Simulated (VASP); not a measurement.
# Nb2AlC (P6_3/mmc) in VASP: notebook

The runs below take Nb2AlC through relaxation of cell and atoms, with LDA, PBEsol.

All numbers are computed with VASP 6.6.1; they aren't measurements. Logs are shortened: lines on timing, memory, paths and dates and some standing lists are left out, and cuts for length are marked.

## 1. Starting point

Symmetry: P6_3/mmc, No. 194, hexagonal system. The conventional cell has a = 3.123 Å, b = 3.123 Å, c = 13.938 Å, α = 90.00°, β = 90.00°, γ = 120.00°. Around Al (site symmetry -6m2) lie 6 Nb at 2.87 Å and 6 Al at 3.12 Å. Nb (site symmetry 3m) has 3 C at 2.19 Å as nearest neighbours. C (site symmetry -3m) is surrounded by 6 Nb at 2.19 Å.

The cell is a database's computed one.

## 2. Relaxation of cell and atoms, LDA

The input, INCAR:

```
PREC     = Accurate       # precision mode
ENCUT    = 600            # plane-wave cutoff, eV
EDIFF    = 1E-6           # SCF threshold, eV
ISMEAR   = 1              # smearing method
SIGMA    = 0.1            # smearing width, eV
LREAL    = False          # projectors in reciprocal space
LASPH    = True           # aspherical terms in the spheres
NELM     = 80             # most SCF steps
ALGO     = Normal         # electronic algorithm
ISIF     = 3              # what is computed and relaxed
LWAVE    = False          # write WAVECAR
LCHARG   = False          # write CHGCAR
GGA      = CA             # functional
IBRION   = 2              # ionic algorithm
NSW      = 90             # ionic steps
EDIFFG   = -0.01          # ionic threshold
KPAR     = 2
```

The input, KPOINTS:

```
regular mesh
0
Gamma
  15 15 3
```

The input, POSCAR:

```
Nb2AlC
1.0
    3.1225695162      0.0000000000      0.0000000000
   -1.5612847581      2.7042245261      0.0000000000
    0.0000000000      0.0000000000     13.9380655300
Al Nb C
2 4 2
Direct
    0.3333333300      0.6666666700      0.7500000000
    0.6666666700      0.3333333300      0.2500000000
    0.3333333300      0.6666666700      0.0897486000
    0.6666666700      0.3333333300      0.5897486000
    0.6666666700      0.3333333300      0.9102514000
    0.3333333300      0.6666666700      0.4102514000
    0.0000000000      0.0000000000      0.0000000000
    0.0000000000      0.0000000000      0.5000000000
```

Potentials or basis: VASP PAW LDA potentials, release 64 (Al, Nb_sv, C).

Command:

```sh
$ cat potpaw_LDA.64/Al/POTCAR potpaw_LDA.64/Nb_sv/POTCAR potpaw_LDA.64/C/POTCAR > POTCAR
$ mpirun -np 2 vasp_std > vasp.out
```

OUTCAR:

```text
PREC = Accurate
   ENCUT = 600
   EDIFF = 1E-6
   ISMEAR = 1
   LREAL = False
   LASPH = True
   NELM = 80
   ISIF = 3
   GGA = CA
   IBRION = 2
   NSW = 90
   EDIFFG = -0.01

 ion  position               nearest neighbor table
   1  0.333  0.667  0.750-   4 2.87   5 2.87   4 2.87   5 2.87   4 2.87   5 2.87
   2  0.667  0.333  0.250-   3 2.87   6 2.87   3 2.87   6 2.87   3 2.87   6 2.87
   3  0.333  0.667  0.090-   7 2.19   7 2.19   7 2.19   2 2.87   2 2.87   2 2.87
   4  0.667  0.333  0.590-   8 2.19   8 2.19   8 2.19   1 2.87   1 2.87   1 2.87
   5  0.667  0.333  0.910-   7 2.19   7 2.19   7 2.19   1 2.87   1 2.87   1 2.87
   6  0.333  0.667  0.410-   8 2.19   8 2.19   8 2.19   2 2.87   2 2.87   2 2.87
   7  0.000  0.000  0.000-   3 2.19   5 2.19   3 2.19   5 2.19   5 2.19   3 2.19
   8  0.000  0.000  0.500-   4 2.19   6 2.19   6 2.19   4 2.19   4 2.19   6 2.19

  LATTYP: Found a hexagonal cell.
 ALAT       =     3.1225695162
 C/A-ratio  =     4.4636525969

  Lattice vectors:

 A1 = (   3.1225695162,   0.0000000000,   0.0000000000)
 A2 = (  -1.5612847581,   2.7042245261,   0.0000000000)
 A3 = (   0.0000000000,   0.0000000000,  13.9380655300)

Analysis of symmetry for initial positions (statically):
=====================================================================
 Subroutine PRICEL returns:
 Original cell was already a primitive cell.

 Routine SETGRP: Setting up the symmetry group for a
 hexagonal supercell.

 Subroutine GETGRP returns: Found 24 space group operations
 (whereof 12 operations were pure point group operations)
 out of a pool of 24 trial point group operations.

The static configuration has the point symmetry D_3d.
 The point group associated with its full space group is D_6h.

Analysis of symmetry for dynamics (positions and initial velocities):
=====================================================================
 Subroutine PRICEL returns:
 Original cell was already a primitive cell.

 Routine SETGRP: Setting up the symmetry group for a
 hexagonal supercell.

 Subroutine GETGRP returns: Found 24 space group operations
 (whereof 12 operations were pure point group operations)
 out of a pool of 24 trial point group operations.

The dynamic configuration has the point symmetry D_3d.
 The point group associated with its full space group is D_6h.

 Subroutine INISYM returns: Found 24 space group operations
 (whereof 12 operations are pure point group operations),
 and found     1 'primitive' translations

----------------------------------------------------------------------------------------

                                     Primitive cell

  volume of cell :     117.6948

  direct lattice vectors                    reciprocal lattice vectors
     3.122569516  0.000000000  0.000000000     0.320249075  0.184895890  0.000000000
    -1.561284758  2.704224526  0.000000000     0.000000000  0.369791780  0.000000000
     0.000000000  0.000000000 13.938065530     0.000000000  0.000000000  0.071745968

  length of vectors
     3.122569516  3.122569516 13.938065530     0.369791780  0.369791780  0.071745968

  position of ions in fractional coordinates (direct lattice)
     0.333333330  0.666666670  0.750000000
     0.666666670  0.333333330  0.250000000
     0.333333330  0.666666670  0.089748600
     0.666666670  0.333333330  0.589748600
     0.666666670  0.333333330  0.910251400
     0.333333330  0.666666670  0.410251400
     0.000000000  0.000000000  0.000000000
     0.000000000  0.000000000  0.500000000

  ion indices of the primitive-cell ions
   primitive index   ion index
                 1           1
                 2           2
                 3           3
                 4           4
                 5           5
                 6           6
                 7           7
                 8           8

----------------------------------------------------------------------------------------

 KPOINTS: regular mesh

Automatic generation of k-mesh.
 Grid dimensions read from file:
 generate k-points for:   15   15    3

 Generating k-lattice:

  Cartesian coordinates                     Fractional coordinates (reciprocal lattice)
     0.021349938  0.012326393  0.000000000     0.066666667  0.000000000  0.000000000
     0.000000000  0.024652785  0.000000000     0.000000000  0.066666667  0.000000000
     0.000000000  0.000000000  0.023915323     0.000000000  0.000000000  0.333333333

  Length of vectors
     0.024652785  0.024652785  0.023915323

  Shift w.r.t. Gamma in fractional coordinates (k-lattice)
     0.000000000  0.000000000  0.000000000

 Subroutine IBZKPT returns following result:
 ===========================================

 Found     54 irreducible k-points:

 Following reciprocal coordinates:
            Coordinates               Weight
  0.000000  0.000000  0.000000      1.000000
  0.066667  0.000000  0.000000      6.000000
  0.133333 -0.000000  0.000000      6.000000
  0.200000 -0.000000  0.000000      6.000000
  0.266667 -0.000000  0.000000      6.000000
  0.333333 -0.000000  0.000000      6.000000
[... 16 lines left out ...]
  0.333333  0.200000  0.000000     12.000000
  0.400000  0.200000  0.000000      6.000000
 [... further k-points ...]
   k-points           NKPTS =     54   k-points in BZ     NKDIM =     54   number of bands    NBANDS=     39
   number of dos      NEDOS =    301   number of ions     NIONS =      8
   total plane-waves  NPLWV =  87808
   dimension x,y,z NGX =    28 NGY =   28 NGZ =  112
   dimension x,y,z NGXF=    56 NGYF=   56 NGZF=  224
   ions per type =               2   4   2
   NGX,Y,Z   is equivalent  to a cutoff of  14.91, 14.91, 13.36 a.u.
   NGXF,Y,Z  is equivalent  to a cutoff of  29.81, 29.81, 26.72 a.u.
 SYSTEM =  unknown system
   PREC   = accura    normal or accurate (medium, high low for compatibility)
   ISTART =      0    job   : 0-new  1-cont  2-samecut
   ICHARG =      2    charge: 1-file 2-atom 10-const
   ISPIN  =      1    spin polarized calculation?
   LNONCOLLINEAR =      F non collinear calculations
   LSORBIT =      F    spin-orbit coupling
   LASPH  =      T    aspherical Exc in radial PAW
   ENCUT  =  600.0 eV  44.10 Ry    6.64 a.u.   6.24  6.24 27.84*2*pi/ulx,y,z
   NELM   =     80;   NELMIN=  2; NELMDL= -5     # of ELM steps
   EDIFF  = 0.1E-05   stopping-criterion for ELM
   LREAL  =      F    real-space projection
   EDIFFG = -.1E-01   stopping-criterion for IOM
   NSW    =     90    number of steps for IOM
   IBRION =      2    ionic relax: 0-MD 1-quasi-New 2-CG
   NFREE  =      1    steps in history (QN), initial steepest desc. (CG)
   ISIF   =      3    stress and relaxation
   ISYM   =      2    0-nonsym 1-usesym 2-fastsym
   POTIM  = 0.5000    time-step for ionic-motion
   TEBEG  =    0.0;   TEEND  =   0.0 temperature during run
   PSTRESS=    0.0 pullay stress
   NELECT =      66.0000    total number of electrons
   NUPDOWN=      -1.0000    fix difference up-down
   EMIN   =  10.00;   EMAX   =-10.00  energy-range for DOS
   EFERMI =   0.00;   METHOD = LEGACY
   ISMEAR =     1;   SIGMA  =   0.10  broadening in eV -4-tet -1-fermi 0-gaus
   EFERMI_NEDOS =   21; number of points for ismear=-14 and -15
   IALGO  =     38    algorithm
   IMIX   =      4    mixing-type and parameters
     AMIX     =   0.40;   BMIX     =  1.00
     AMIX_MAG =   1.60;   BMIX_MAG =  1.00
  volume/ion in A,a.u.               =      14.71        99.28
  Fermi-wavevector in a.u.,A,eV,Ry     =   1.350010  2.551149 24.796989  1.822527
  Thomas-Fermi vector in A             =   2.477550
   LORBIT       =      0    0 simple, 1 ext, 2 COOP (PROOUT), +10 PAW based schemes
   GGA     = CA    functional components
   LHFCALC =     F    Hartree Fock is set to
   AEXX    =    0.0000 exact exchange contribution
   IVDW    =     0    specifies the selected vdW correction
   LEPSILON=     F    determine dielectric tensor
   LRPA    =     F    only Hartree local field effects (RPA)
 conjugate gradient relaxation of ions
 non-spin polarized calculation
 Methfessel and Paxton  Order N= 1 SIGMA  =   0.10
  energy-cutoff  :      600.00
  volume of cell :      117.69
 maximum number of plane-waves:      3962
 NGX is ok and might be reduce to    28
   NGX = 13   NGY = 13   NGZ = 55

--------------------------------------- Ionic step        1  -------------------------------------------

 number of electron      66.0000003 magnetization

 Free energy of the ion-electron system (eV)
  ---------------------------------------------------
  ext. energy  EPLUGINS =         0.00000000
  ---------------------------------------------------
  free energy    TOTEN  =       -78.13912110 eV

  energy without entropy =      -78.13865118  energy(sigma->0) =      -78.13896446

------------------------ aborting loop because EDIFF is reached ----------------------------------------

  FORCE on cell =-STRESS in cart. coord.  units (eV):
  Direction    XX          YY          ZZ          XY          YZ          ZX
  --------------------------------------------------------------------------------------
  -------------------------------------------------------------------------------------
  Total       -6.9678583     -6.9678583     -7.2549224     -0.0000000      0.0000000      0.0000000
  in kB      -94.8533176    -94.8533176    -98.7611158     -0.0000000      0.0000000      0.0000000
  external PRESSURE =     -96.1559170 kB  Pullay stress =       0.0000000 kB
[... 321 lines left out ...]
  energy  without entropy=      -78.3074149662  energy(sigma->0) =      -78.30800986

--------------------------------------- Ionic step        9  -------------------------------------------

 number of electron      66.0000000 magnetization

 Free energy of the ion-electron system (eV)
  ---------------------------------------------------
  ext. energy  EPLUGINS =         0.00000000
  ---------------------------------------------------
  free energy    TOTEN  =       -78.30842173 eV

  energy without entropy =      -78.30748707  energy(sigma->0) =      -78.30811018

 E-fermi :  10.6124     XC(G=0): -12.2698

 val. band max:       10.6103978141   @ k =   0.1333   0.0667   0.3333
 cond. band min:      10.6302498239   @ k =   0.1333  -0.0000   0.0000
 fundamental gap:      0.0198520099
 Fermi energy:        10.6124393451

 k-point     1 :       0.0000    0.0000    0.0000
  band No.  band energies     occupation
      1     -44.1161      2.00000
      2     -44.1159      2.00000
      3     -44.0215      2.00000
      4     -44.0213      2.00000
      5     -20.8035      2.00000
      6     -20.7947      2.00000
[... 997 lines left out ...]
     38      12.9042      0.00000
     39      13.1531      0.00000

 [... further k-points ...]

------------------------ aborting loop because EDIFF is reached ----------------------------------------

  FORCE on cell =-STRESS in cart. coord.  units (eV):
  Direction    XX          YY          ZZ          XY          YZ          ZX
  --------------------------------------------------------------------------------------
  -------------------------------------------------------------------------------------
  Total       -0.0008150     -0.0008150     -0.0210740      0.0000000     -0.0000000      0.0000000
  in kB       -0.0116122     -0.0116122     -0.3002508      0.0000000     -0.0000000      0.0000000
  external PRESSURE =      -0.1078251 kB  Pullay stress =       0.0000000 kB
[... 23 lines left out ...]
  FREE ENERGIE OF THE ION-ELECTRON SYSTEM (eV)
  ---------------------------------------------------
  free  energy   TOTEN  =       -78.3084217263 eV

  energy  without entropy=      -78.3074870739  energy(sigma->0) =      -78.30811018

 reached required accuracy - stopping structural energy minimisation
```

It took 9.3 min on 2 MPI ranks of Intel Xeon 6975P-C (Granite Rapids), shared host; peak memory 0.4 GiB.

Results:

```
Free energy                            : -78.3084 eV
Relaxed volume                         : 14.06 Å³/atom
Relaxed cell                           : a = 3.074 Å, b = 3.074 Å, c = 13.739 Å, α = 90.00°, β = 90.00°, γ = 120.00°
Space group after relaxing (to 0.05 Å) : P6_3/mmc (No. 194)
Energy gained by relaxing              : 21.2 meV/atom
Ionic steps                            : 9
Pressure after relaxing                : 0.0 GPa
Band gap on the k mesh                 : none (metal or under the smearing width)
```

Step by step:
```
step  energy change (eV)  largest force (eV/Å)  pressure (GPa)  volume (Å³)
   1              0.0000                0.6104           -9.62       117.69
   2              0.5829                1.8342           25.20       103.29
   3             -0.1682                0.0538           -0.44       112.81
   4             -0.1684                0.0753           -0.13       112.67
   5             -0.1683                0.0912            0.08       112.57
   6             -0.1692                0.0317            0.16       112.41
   7             -0.1692                0.0140            0.15       112.36
   8             -0.1692                0.0199           -0.27       112.58
   9             -0.1693                0.0009           -0.01       112.45
```

Final structure:
```cif
data_structure
_symmetry_space_group_name_H-M 'P 1'
_symmetry_Int_Tables_number 1
_cell_length_a 3.0743
_cell_length_b 3.0743
_cell_length_c 13.7393
_cell_angle_alpha 90.000
_cell_angle_beta 90.000
_cell_angle_gamma 120.000
_cell_volume 112.45
loop_
_atom_site_label
_atom_site_type_symbol
_atom_site_fract_x
_atom_site_fract_y
_atom_site_fract_z
_atom_site_occupancy
Al1 Al 0.33333 0.66667 0.75000 1
Al2 Al 0.66667 0.33333 0.25000 1
Nb1 Nb 0.33333 0.66667 0.08941 1
Nb2 Nb 0.66667 0.33333 0.58941 1
Nb3 Nb 0.66667 0.33333 0.91059 1
Nb4 Nb 0.33333 0.66667 0.41059 1
C1 C 0.00000 0.00000 0.00000 1
C2 C 0.00000 0.00000 0.50000 1
```

## 3. Relaxation of cell and atoms, LDA

This run uses another cell than the first one, of 14.06 Å³/atom, 0.955 times its volume.

INCAR: that of step 2 with these lines changed.

```diff
@@ -2,3 +2,3 @@
 ENCUT    = 600            # plane-wave cutoff, eV
-EDIFF    = 1E-6           # SCF threshold, eV
+EDIFF    = 1E-7           # SCF threshold, eV
 ISMEAR   = 1              # smearing method
@@ -15,3 +15,3 @@
 NSW      = 90             # ionic steps
-EDIFFG   = -0.01          # ionic threshold
+EDIFFG   = -0.005         # ionic threshold
 KPAR     = 2
```

KPOINTS is that of step 2.

The input, POSCAR:

```
Nb2AlC                                  
1.0
    3.0742557382      0.0000000000      0.0000000000
   -1.5371278691      2.6623835670      0.0000000000
   -0.0000000000      0.0000000000     13.7392651576
  Al              Nb              C             
     2     4     2
Direct
     0.3333333300000021    0.6666666699999979    0.7500000000000000
     0.6666666699999979    0.3333333300000021    0.2500000000000000
     0.3333333300000021    0.6666666699999979    0.0894131992636728
     0.6666666699999979    0.3333333300000021    0.5894131992636729
     0.6666666699999979    0.3333333300000021    0.9105868007363271
     0.3333333300000021    0.6666666699999979    0.4105868007363272
     0.0000000000000000    0.0000000000000000    0.0000000000000000
     0.0000000000000000    0.0000000000000000    0.5000000000000000
```

Potentials or basis: VASP PAW LDA potentials, release 64 (Al, Nb_sv, C).

Command:

```sh
$ cat potpaw_LDA.64/Al/POTCAR potpaw_LDA.64/Nb_sv/POTCAR potpaw_LDA.64/C/POTCAR > POTCAR
$ mpirun -np 2 vasp_std > vasp.out
```

Run time: 100 s. Hardware: 2 MPI ranks of Intel Xeon 6975P-C (Granite Rapids), shared host; peak memory 0.38 GiB.

The run converged. Its results:

| Property | Result |
| --- | --- |
| Free energy | -78.3045 eV |
| Pressure after relaxing | 0.0 GPa |
| Band gap on the k mesh | none (metal or under the smearing width) |

Final structure:
```cif
data_structure
_symmetry_space_group_name_H-M 'P 1'
_symmetry_Int_Tables_number 1
_cell_length_a 3.0743
_cell_length_b 3.0743
_cell_length_c 13.7393
_cell_angle_alpha 90.000
_cell_angle_beta 90.000
_cell_angle_gamma 120.000
_cell_volume 112.45
loop_
_atom_site_label
_atom_site_type_symbol
_atom_site_fract_x
_atom_site_fract_y
_atom_site_fract_z
_atom_site_occupancy
Al1 Al 0.33333 0.66667 0.75000 1
Al2 Al 0.66667 0.33333 0.25000 1
Nb1 Nb 0.33333 0.66667 0.08941 1
Nb2 Nb 0.66667 0.33333 0.58941 1
Nb3 Nb 0.66667 0.33333 0.91059 1
Nb4 Nb 0.33333 0.66667 0.41059 1
C1 C 0.00000 0.00000 0.00000 1
C2 C 0.00000 0.00000 0.50000 1
```

Levels at points of the mesh, in eV from the Fermi level:
```
           k point  band 31  band 32  band 33  band 34  band 35  band 36
(0.00, 0.00, 0.00)    -0.36    -0.36    -0.33    -0.33     1.08     1.08
```

Caveat: the relaxation stopped at its first step, so nothing moved.

[end of part 1 of 2]
